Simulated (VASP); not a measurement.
# Cu2O (Cuprite): cell size against the level of theory, part 2 of 3

How close do the usual functionals, with and without dispersion, come to the cell of Cu2O (Cuprite)? The start is a cell from a database of measured crystal structures.

VASP 6.6.1, plane waves and PAW; the level of theory is named at each step.

So far. Step 2 (Relaxation with LDA): It ends with forces that vanish by symmetry and a pressure of -0.07 GPa. The volume lies -5.4 % from that of the database's start, which holds the thermal and zero-point expansion of its experiment. LDA is known to overbind. The conventional cell has a = 4.182 Å.

The database entry behind the starting cell differs from later determinations by our own check (0.1 to 0.3 % short, probably kX units), so it need not match the best structure at ambient conditions.

### Step 3. Relaxation with PBEsol

This step: PBEsol; plane waves and PAW (Cu, O) (VASP 6.6.1).

PBEsol restores the gradient expansion of exchange and is tuned for the cells of solids.

INCAR

```
SYSTEM = Cu2O
PREC = Accurate
ENCUT = 560
EDIFF = 1E-06
NELM = 100
ISMEAR = -1
SIGMA = 0.05
LREAL = .FALSE.
ALGO = Normal
GGA = PS
NBANDS = 34
LASPH = .TRUE.
LORBIT = 11
LWAVE = .FALSE.
LCHARG = .FALSE.
KPAR = 4
IBRION = 2
NSW = 60
ISIF = 3
EDIFFG = -0.01
```

POSCAR

```
Cu2O
1.0
    4.2600000000      0.0000000000      0.0000000000
    0.0000000000      4.2600000000      0.0000000000
    0.0000000000      0.0000000000      4.2600000000
Cu O
4 2
Direct
    0.2500000000      0.2500000000      0.2500000000
    0.2500000000      0.7500000000      0.7500000000
    0.7500000000      0.7500000000      0.2500000000
    0.7500000000      0.2500000000      0.7500000000
    0.0000000000      0.0000000000      0.0000000000
    0.5000000000      0.5000000000      0.5000000000
```

KPOINTS

```
Automatic mesh
0
Gamma
5 5 5
0 0 0
```

PAW data sets: Cu and O (PBE family, release 64).

Started as:

```bash
> mpirun -np 4 vasp_std
```

Numbers of over 12 decimals in the logs are rounded to 6 here.

What it wrote:

```text
[banner, memory and clock lines left out]
running    4 mpi-ranks, on    1 nodes
 distrk:  each k-point on    1 cores,    4 groups
 distr:  one band on    1 cores,    1 groups

 POSCAR found type information on POSCAR CuO
 POSCAR found :  2 types and       6 ions
 [... a notice as in an earlier step ...]

 LDA part: xc-table for (Slater+PW92), standard interpolation
 POSCAR, INCAR and KPOINTS ok, starting setup
 FFT: planning ... GRIDC
 FFT: planning ... GRID_SOFT
 FFT: planning ... GRID
 WAVECAR not read
 entering main loop
       N       E                     dE             d eps       ncg     rms          rms(c)
DAV:   1     0.539920320355E+03    0.53992E+03   -0.26763E+04   680   0.277E+03
DAV:   2     0.612256671793E+02   -0.47869E+03   -0.46458E+03   680   0.487E+02
DAV:   3    -0.296051746425E+02   -0.90831E+02   -0.87291E+02   968   0.233E+02
DAV:   4    -0.361417916650E+02   -0.65366E+01   -0.64500E+01  1056   0.685E+01
DAV:   5    -0.362357182841E+02   -0.93927E-01   -0.93084E-01   978   0.966E+00    0.193E+01
DAV:   6    -0.339010421371E+02    0.23347E+01   -0.70532E+01   866   0.160E+02    0.135E+01
DAV:   7    -0.298826648427E+02    0.40184E+01   -0.16684E+01   870   0.102E+02    0.328E+00
DAV:   8    -0.299956239619E+02   -0.11296E+00   -0.22204E+00   928   0.979E+00    0.157E+00
DAV:   9    -0.299691359222E+02    0.26488E-01   -0.13996E-01   970   0.496E+00    0.887E-01
DAV:  10    -0.299567905531E+02    0.12345E-01   -0.71194E-02   956   0.495E+00    0.280E-01
DAV:  11    -0.299554367384E+02    0.13538E-02   -0.72900E-03  1070   0.111E+00    0.540E-02
DAV:  12    -0.299554180619E+02    0.18676E-04   -0.74198E-04   864   0.282E-01    0.312E-02
DAV:  13    -0.299554159263E+02    0.21356E-05   -0.21491E-04   912   0.227E-01    0.148E-02
DAV:  14    -0.299554125299E+02    0.33964E-05   -0.21838E-05   884   0.102E-01    0.436E-03
DAV:  15    -0.299554122843E+02    0.24569E-06   -0.74148E-07   426   0.170E-02
   1 F= -.29955412E+02 E0= -.29955337E+02  d E =-.299554E+02
 curvature:   0.00 expect dE= 0.000E+00 dE for cont linesearch  0.000E+00
 trial: gam= 0.00000 g(F)=  0.711E-56 g(S)=  0.330E-01 ort = 0.000E+00 (trialstep = 0.100E+01)
 search vector abs. value=  0.330E-01
 bond charge predicted
       N       E                     dE             d eps       ncg     rms          rms(c)
DAV:   1    -0.308567733750E+02   -0.90136E+00   -0.13560E+01   800   0.601E+01    0.789E+00
DAV:   2    -0.303806057423E+02    0.47617E+00   -0.92296E+00   796   0.576E+01    0.382E+00
DAV:   3    -0.299844571553E+02    0.39615E+00   -0.18157E+00   778   0.306E+01    0.111E+00
DAV:   4    -0.299724620608E+02    0.11995E-01   -0.61961E-02  1004   0.237E+00    0.675E-01
DAV:   5    -0.299687346825E+02    0.37274E-02   -0.38617E-02  1128   0.351E+00    0.470E-01
DAV:   6    -0.299641583054E+02    0.45764E-02   -0.15206E-02  1050   0.189E+00    0.102E-01
DAV:   7    -0.299641794804E+02   -0.21175E-04   -0.22383E-03   936   0.310E-01    0.226E-02
DAV:   8    -0.299641784514E+02    0.10291E-05   -0.10815E-04   970   0.729E-02    0.128E-02
DAV:   9    -0.299641750334E+02    0.34180E-05   -0.11526E-05   784   0.382E-02    0.280E-03
DAV:  10    -0.299641750947E+02   -0.61373E-07   -0.18396E-06   500   0.110E-02
   2 F= -.29964175E+02 E0= -.29964133E+02  d E =-.876281E-02
 trial-energy change:   -0.008763  1 .order   -0.009052   -0.033008    0.014904
 step:   0.6811(harm=  0.6889)  dis= 0.00000  next Energy=   -29.966561 (dE=-0.111E-01)
 bond charge predicted
       N       E                     dE             d eps       ncg     rms          rms(c)
DAV:   1    -0.300547884776E+02   -0.90613E-01   -0.13984E+00   788   0.200E+01    0.241E+00
DAV:   2    -0.299993268224E+02    0.55462E-01   -0.82458E-01   798   0.171E+01    0.106E+00
DAV:   3    -0.299695289779E+02    0.29798E-01   -0.15651E-01   834   0.856E+00    0.407E-01
DAV:   4    -0.299675479435E+02    0.19810E-02   -0.32991E-03   978   0.102E+00    0.214E-01
DAV:   5    -0.299667852099E+02    0.76273E-03   -0.16509E-03  1168   0.794E-01    0.801E-02
DAV:   6    -0.299666607694E+02    0.12444E-03   -0.58139E-04  1034   0.301E-01    0.141E-02
DAV:   7    -0.299666647511E+02   -0.39817E-05   -0.57590E-05   788   0.494E-02    0.637E-03
DAV:   8    -0.299666656295E+02   -0.87838E-06   -0.19018E-06   500   0.159E-02
   3 F= -.29966666E+02 E0= -.29966615E+02  d E =-.112533E-01
 curvature:  -0.34 expect dE=-0.242E-05 dE for cont linesearch -0.242E-05
 trial: gam= 0.00000 g(F)=  0.205E-55 g(S)=  0.702E-05 ort =-0.482E-03 (trialstep = 0.936E+00)
 search vector abs. value=  0.702E-05
 reached required accuracy - stopping structural energy minimisation
```

It took 14 s on 4 MPI ranks of Intel Xeon 6975P-C (Granite Rapids), shared host; peak memory 0.84 GiB; 52 s of CPU time.

From OUTCAR (step 3):

```text
 Found     10 irreducible k-points:

   NELECT =      56.0000    total number of electrons

 E-fermi :   5.1414

 k-point     1 :       0.0000    0.0000    0.0000
  band No.  band energies     occupation
    ...
     24       3.2149      2.00000
     25       3.2149      2.00000
     26       4.8273      1.99627
     27       4.8273      1.99627
     28       4.8273      1.99627
     29       5.3763      0.01805
     30       5.9407      0.00000
     31       5.9407      0.00000
     32      12.8462      0.00000
     33      12.8462      0.00000
    ...

 k-point     2 :       0.2000    0.0000    0.0000
  band No.  band energies     occupation
    ...
     24       3.1912      2.00000
     25       3.1912      2.00000
     26       3.6959      2.00000
     27       4.7260      1.99951
     28       4.7260      1.99951
     29       5.7234      0.00002
     30       6.5726      0.00000
     31       7.1400      0.00000
     32      12.2674      0.00000
     33      12.4082      0.00000
    ...

  Total        0.0170652      0.0170652      0.0170652     -0.0000000      0.0000000      0.0000000
  in kB        0.3605503      0.3605503      0.3605503     -0.0000000      0.0000000      0.0000000
  external PRESSURE =       0.3605503 kB  Pullay stress =       0.0000000 kB

  energy-cutoff  :      560.00
  volume of cell :       75.83
      direct lattice vectors                 reciprocal lattice vectors
     4.232711160  0.000000000 -0.000000000     0.236255195 -0.000000000 -0.000000000
     0.000000000  4.232711160  0.000000000    -0.000000000  0.236255195 -0.000000000
     0.000000000  0.000000000  4.232711160     0.000000000 -0.000000000  0.236255195

 POSITION                                       TOTAL-FORCE (eV/Angst)
 -----------------------------------------------------------------------------------
      1.05818      1.05818      1.05818         0.000000     -0.000000     -0.000000
      1.05818      3.17453      3.17453        -0.000000     -0.000000      0.000000
      3.17453      3.17453      1.05818        -0.000000      0.000000      0.000000
      3.17453      1.05818      3.17453         0.000000      0.000000     -0.000000
      0.00000      0.00000      0.00000        -0.000000      0.000000      0.000000
      2.11636      2.11636      2.11636        -0.000000      0.000000      0.000000
 -----------------------------------------------------------------------------------
    total drift:                                0.000000      0.000000      0.000000

  FREE ENERGIE OF THE ION-ELECTRON SYSTEM (eV)
  ---------------------------------------------------
  free  energy   TOTEN  =       -29.9666656295 eV

  energy  without entropy=      -29.9665644854  energy(sigma->0) =      -29.96661506

 total charge
# of ion       s       p       d       tot
------------------------------------------
    1        0.435   0.344   9.223  10.003
    2        0.435   0.344   9.223  10.003
    3        0.435   0.344   9.223  10.003
    4        0.435   0.344   9.223  10.003
    5        1.536   3.478   0.000   5.014
    6        1.536   3.478   0.000   5.014
--------------------------------------------------
tot          4.813   8.333  36.894  50.039

[... 9 parts as in an earlier step ...]

[... 5 further parts left out ...]
```

CONTCAR:

```
Cu2O
   1.00000000000000
     4.2327111601925553    0.0000000000000000   -0.0000000000000000
     0.0000000000000000    4.2327111601925553    0.0000000000000000
     0.0000000000000000    0.0000000000000000    4.2327111601925553
  Cu              O
     4     2
Direct
     0.2500000000000000    0.2500000000000000    0.2500000000000000
     0.2500000000000000    0.7500000000000000    0.7500000000000000
     0.7500000000000000    0.7500000000000000    0.2500000000000000
     0.7500000000000000    0.2500000000000000    0.7500000000000000
     0.0000000000000000    0.0000000000000000    0.0000000000000000
     0.5000000000000000    0.5000000000000000    0.5000000000000000
```

The PAW data sets were made with PBE, which is usual practice but a small mismatch for other functionals.

Relaxation path:

```
step  energy less that of the first step (eV)  largest force (eV/Å)  pressure (GPa)  volume (Å³)
   1                                   0.0000                0.0000           -2.42        77.31
   2                                  -0.0088                0.0000            1.13        75.15
   3                                  -0.0113                0.0000            0.04        75.83
```

```
conventional cell, symmetrised  before  after  change
                         a (Å)   4.260  4.233  -0.6 %
                         b (Å)   4.260  4.233  -0.6 %
                         c (Å)   4.260  4.233  -0.6 %
              volume (Å³/atom)   12.88  12.64  -1.9 %
```

Final coordinates:

```cif
data_structure
_symmetry_space_group_name_H-M 'P 1'
_symmetry_Int_Tables_number 1
_cell_length_a 4.2327
_cell_length_b 4.2327
_cell_length_c 4.2327
_cell_angle_alpha 90.000
_cell_angle_beta 90.000
_cell_angle_gamma 90.000
_cell_volume 75.83
loop_
_atom_site_label
_atom_site_type_symbol
_atom_site_fract_x
_atom_site_fract_y
_atom_site_fract_z
_atom_site_occupancy
Cu1 Cu 0.25000 0.25000 0.25000 1
Cu2 Cu 0.25000 0.75000 0.75000 1
Cu3 Cu 0.75000 0.75000 0.25000 1
Cu4 Cu 0.75000 0.25000 0.75000 1
O5 O 0.00000 0.00000 0.00000 1
O6 O 0.50000 0.50000 0.50000 1
```

Numbers from this step:

| Property | Result |
| --- | --- |
| free energy (TOTEN) | -29.97 eV |
| energy at zero smearing | -29.97 eV |
| Fermi energy | 5.141 eV |
| pressure | 0.03606 GPa |
| SCF cycles over all ionic steps | 33 |
| gap on the k-mesh | 0.5490 eV |
| least direct gap on the k-mesh | 0.5490 eV |

It ends at 12.64 Å³/atom, -1.9 % from the start, with 0.04 GPa left. The conventional cell has a = 4.233 Å.

### Step 4. Relaxation with PBE

This step: PBE; plane waves and PAW (Cu, O) (VASP 6.6.1).

PBE, the usual starting point, adds the gradient of the density.

Edit INCAR of step 3 so:

```diff
@@ -9,3 +9,3 @@
 ALGO = Normal
-GGA = PS
+GGA = PE
 NBANDS = 34
```

POSCAR is that of step 3.

KPOINTS is that of step 3.

Started as:

```bash
> mpirun -np 4 vasp_std
```

What it wrote:

```text
[banner, memory and clock lines left out]
running    4 mpi-ranks, on    1 nodes
[...]
LDA part: xc-table for (Slater+PW92), standard interpolation
 POSCAR, INCAR and KPOINTS ok, starting setup
[...]
entering main loop
       N       E                     dE             d eps       ncg     rms          rms(c)
DAV:   1     0.544098810736E+03    0.54410E+03   -0.26838E+04   680   0.278E+03
DAV:   2     0.651860280168E+02   -0.47891E+03   -0.46451E+03   680   0.489E+02
DAV:   3    -0.267622980983E+02   -0.91948E+02   -0.88452E+02   960   0.235E+02
DAV:   4    -0.332807983037E+02   -0.65185E+01   -0.64348E+01  1050   0.678E+01
[...]
DAV:  13    -0.272537094881E+02   -0.12141E-04   -0.17157E-04   924   0.162E-01    0.891E-03
DAV:  14    -0.272537083282E+02    0.11599E-05   -0.12160E-05   832   0.736E-02    0.321E-03
DAV:  15    -0.272537081584E+02    0.16985E-06   -0.72586E-07   424   0.202E-02
   1 F= -.27253708E+02 E0= -.27253652E+02  d E =-.272537E+02
[...]
2 F= -.27282694E+02 E0= -.27282559E+02  d E =-.289857E-01
 trial-energy change:   -0.028986  1 .order   -0.029772   -0.091915    0.032370
 step:   0.7321(harm=  0.7395)  dis= 0.00000  next Energy=   -27.287045 (dE=-0.333E-01)
[...]
N       E                     dE             d eps       ncg     rms          rms(c)
DAV:   1    -0.274589863852E+02   -0.17629E+00   -0.26528E+00   800   0.266E+01    0.343E+00
DAV:   2    -0.273624099087E+02    0.96576E-01   -0.17572E+00   798   0.245E+01    0.164E+00
DAV:   3    -0.272915284267E+02    0.70881E-01   -0.34912E-01   794   0.129E+01    0.526E-01
DAV:   4    -0.272885960168E+02    0.29324E-02   -0.81502E-03  1044   0.115E+00    0.298E-01
DAV:   5    -0.272874499207E+02    0.11461E-02   -0.46887E-03  1176   0.124E+00    0.156E-01
DAV:   6    -0.272869731532E+02    0.47677E-03   -0.18503E-03  1046   0.580E-01    0.286E-02
DAV:   7    -0.272869820628E+02   -0.89096E-05   -0.21842E-04   860   0.935E-02    0.989E-03
DAV:   8    -0.272869798051E+02    0.22577E-05   -0.10806E-05   822   0.251E-02    0.306E-03
DAV:   9    -0.272869791718E+02    0.63332E-06   -0.12111E-06   418   0.141E-02
   3 F= -.27286979E+02 E0= -.27286871E+02  d E =-.332710E-01
[...]
reached required accuracy - stopping structural energy minimisation
```

Wall time 14 s (4 MPI ranks); peak memory 0.84 GiB; 56 s of CPU time.

OUTCAR, selected parts (step 4):

```text
  Total        0.0149009      0.0149009      0.0149009      0.0000000      0.0000000      0.0000000
  in kB        0.2984068      0.2984068      0.2984068      0.0000000      0.0000000      0.0000000
  external PRESSURE =       0.2984068 kB  Pullay stress =       0.0000000 kB

 POSITION                                       TOTAL-FORCE (eV/Angst)
 -----------------------------------------------------------------------------------
      1.07724      1.07724      1.07724        -0.000000      0.000000      0.000000
      1.07724      3.23171      3.23171        -0.000000      0.000000      0.000000
      3.23171      3.23171      1.07724        -0.000000     -0.000000      0.000000
      3.23171      1.07724      3.23171         0.000000     -0.000000     -0.000000
     -0.00000      0.00000      0.00000         0.000000      0.000000     -0.000000
      2.15447      2.15447      2.15447         0.000000      0.000000     -0.000000
 -----------------------------------------------------------------------------------
    total drift:                                0.000000      0.000000      0.000000

  FREE ENERGIE OF THE ION-ELECTRON SYSTEM (eV)
  ---------------------------------------------------
  free  energy   TOTEN  =       -27.2869791718 eV

  energy  without entropy=      -27.2867627251  energy(sigma->0) =      -27.28687095

[... 2 parts as in an earlier step ...]

[... 2 further parts left out ...]
[key lines of the parts left out:]
E-fermi :   4.6707
```

Step by step:

```
step  energy less that of the first step (eV)  largest force (eV/Å)  pressure (GPa)  volume (Å³)
   1                                   0.0000                0.0000            4.05        77.31
   2                                  -0.0290                0.0000           -1.36        81.01
   3                                  -0.0333                0.0000            0.03        80.00
```

```
conventional cell, symmetrised  before  after  change
                         a (Å)   4.260  4.309  +1.1 %
                         b (Å)   4.260  4.309  +1.1 %
                         c (Å)   4.260  4.309  +1.1 %
              volume (Å³/atom)   12.88  13.33  +3.5 %
```

The relaxed structure:

```xyz
6
Lattice="4.3089 0.0000 0.0000 0.0000 4.3089 0.0000 0.0000 0.0000 4.3089" Properties=species:S:1:pos:R:3 pbc="T T T"
Cu    1.0772    1.0772    1.0772
Cu    1.0772    3.2317    3.2317
Cu    3.2317    3.2317    1.0772
Cu    3.2317    1.0772    3.2317
O     0.0000    0.0000    0.0000
O     2.1545    2.1545    2.1545
```

It ends at 13.33 Å³/atom, +3.5 % from the start, with 0.03 GPa left. The conventional cell has a = 4.309 Å.

### Step 5. Relaxation with r2SCAN

This step: r2SCAN; plane waves and PAW (Cu, O) (VASP 6.6.1).

r2SCAN adds the kinetic-energy density, costs more than a GGA and is run with LASPH.

Edit INCAR of step 4 so:

```diff
@@ -9,5 +9,5 @@
 ALGO = Normal
-GGA = PE
+METAGGA = R2SCAN
+LASPH = .TRUE.
 NBANDS = 34
-LASPH = .TRUE.
 LORBIT = 11
```

POSCAR is that of step 4.

KPOINTS is that of step 4.

Started as:

```bash
> mpirun -np 4 vasp_std
```

What it wrote:

```text
[banner, memory and clock lines left out]
running    4 mpi-ranks, on    1 nodes
[...]
[... a notice as in an earlier step ...]

 LDA part: xc-table for (None), standard interpolation
 POSCAR, INCAR and KPOINTS ok, starting setup
[...]
entering main loop
       N       E                     dE             d eps       ncg     rms          rms(c)
DAV:   1     0.516447528521E+03    0.51645E+03   -0.27494E+04   680   0.284E+03
DAV:   2     0.244924493470E+02   -0.49196E+03   -0.47735E+03   680   0.501E+02
DAV:   3    -0.691989052098E+02   -0.93691E+02   -0.90147E+02   960   0.241E+02
DAV:   4    -0.757111228423E+02   -0.65122E+01   -0.64273E+01  1048   0.690E+01
[...]
DAV:  14    -0.582106540203E+02    0.13144E-04   -0.54750E-05   986   0.161E-01    0.465E-03
DAV:  15    -0.582106535339E+02    0.48639E-06   -0.13305E-05   858   0.237E-02    0.311E-03
DAV:  16    -0.582106532714E+02    0.26253E-06   -0.25242E-07   398   0.965E-03
   1 F= -.58210653E+02 E0= -.58210645E+02  d E =-.582107E+02
[...]
N       E                     dE             d eps       ncg     rms          rms(c)
DAV:   1    -0.582148773101E+02   -0.42238E-02   -0.66254E-02   790   0.431E+00    0.519E-01
DAV:   2    -0.582120393870E+02    0.28379E-02   -0.37285E-02   814   0.360E+00    0.208E-01
DAV:   3    -0.582107925289E+02    0.12469E-02   -0.66059E-03   812   0.176E+00    0.840E-02
DAV:   4    -0.582107721687E+02    0.20360E-04   -0.18888E-04  1008   0.196E-01    0.394E-02
DAV:   5    -0.582107679446E+02    0.42241E-05   -0.14912E-04  1216   0.170E-01    0.308E-02
DAV:   6    -0.582107478497E+02    0.20095E-04   -0.58554E-05   990   0.789E-02    0.711E-03
DAV:   7    -0.582107474529E+02    0.39676E-06   -0.82543E-06   740   0.191E-02
   2 F= -.58210747E+02 E0= -.58210740E+02  d E =-.941816E-04
 trial-energy change:   -0.000094  1 .order   -0.000088   -0.000160   -0.000015
 step:   1.0814(harm=  1.1053)  dis= 0.00000  next Energy=   -58.210748 (dE=-0.948E-04)
 reached required accuracy - stopping structural energy minimisation
```

Run time: 29 s. Hardware: 4 MPI ranks; peak memory 0.89 GiB; 1.9 min of CPU time.

From OUTCAR (step 5):

```text
  Total       -0.0077568     -0.0077568     -0.0077568     -0.0000000      0.0000000      0.0000000
  in kB       -0.1610705     -0.1610705     -0.1610705     -0.0000000      0.0000000      0.0000000
  external PRESSURE =      -0.1610705 kB  Pullay stress =       0.0000000 kB

 POSITION                                       TOTAL-FORCE (eV/Angst)
 -----------------------------------------------------------------------------------
      1.06430      1.06430      1.06430        -0.000000      0.000000     -0.000000
      1.06430      3.19291      3.19291         0.000000     -0.000000      0.000000
      3.19291      3.19291      1.06430        -0.000000      0.000000      0.000000
      3.19291      1.06430      3.19291         0.000000      0.000000     -0.000000
      4.25721      4.25721      0.00000         0.000000     -0.000000      0.000000
      2.12861      2.12861      2.12861        -0.000000      0.000000     -0.000000
 -----------------------------------------------------------------------------------
    total drift:                                0.000000      0.000000      0.000000

  FREE ENERGIE OF THE ION-ELECTRON SYSTEM (eV)
  ---------------------------------------------------
  free  energy   TOTEN  =       -58.2107474529 eV

  energy  without entropy=      -58.2107323814  energy(sigma->0) =      -58.21073992

[... 2 parts as in an earlier step ...]

[... 2 further parts left out ...]
[key lines of the parts left out:]
E-fermi :   5.0440
```

Little changed from the start: no atom moved by 0.005 Å and no cell edge by 0.1 %.

It ends at 12.86 Å³/atom, -0.2 % from the start, with -0.02 GPa left. The conventional cell has a = 4.257 Å.

[end of part 2 of 3]

[Lines on the potential files, build, host, timing and source positions are cut from VASP's logs without a mark.]

[Logs are printed without paths, hosts, clocks, repeated set-up lines and the standing remarks that a program may print on its own settings, such as how far it seeks lower states.]

[Hosts, paths, dates, database ids (printed as entryN), source tags and the programs' standing remarks are cut or masked in the printed files.]

[A measured line is paired with the nearest computed mode of its activity, which favours agreement.]

[In band tables of VASP the shares of atoms and orbitals are scaled to a sum of 1 inside the atoms' spheres.]
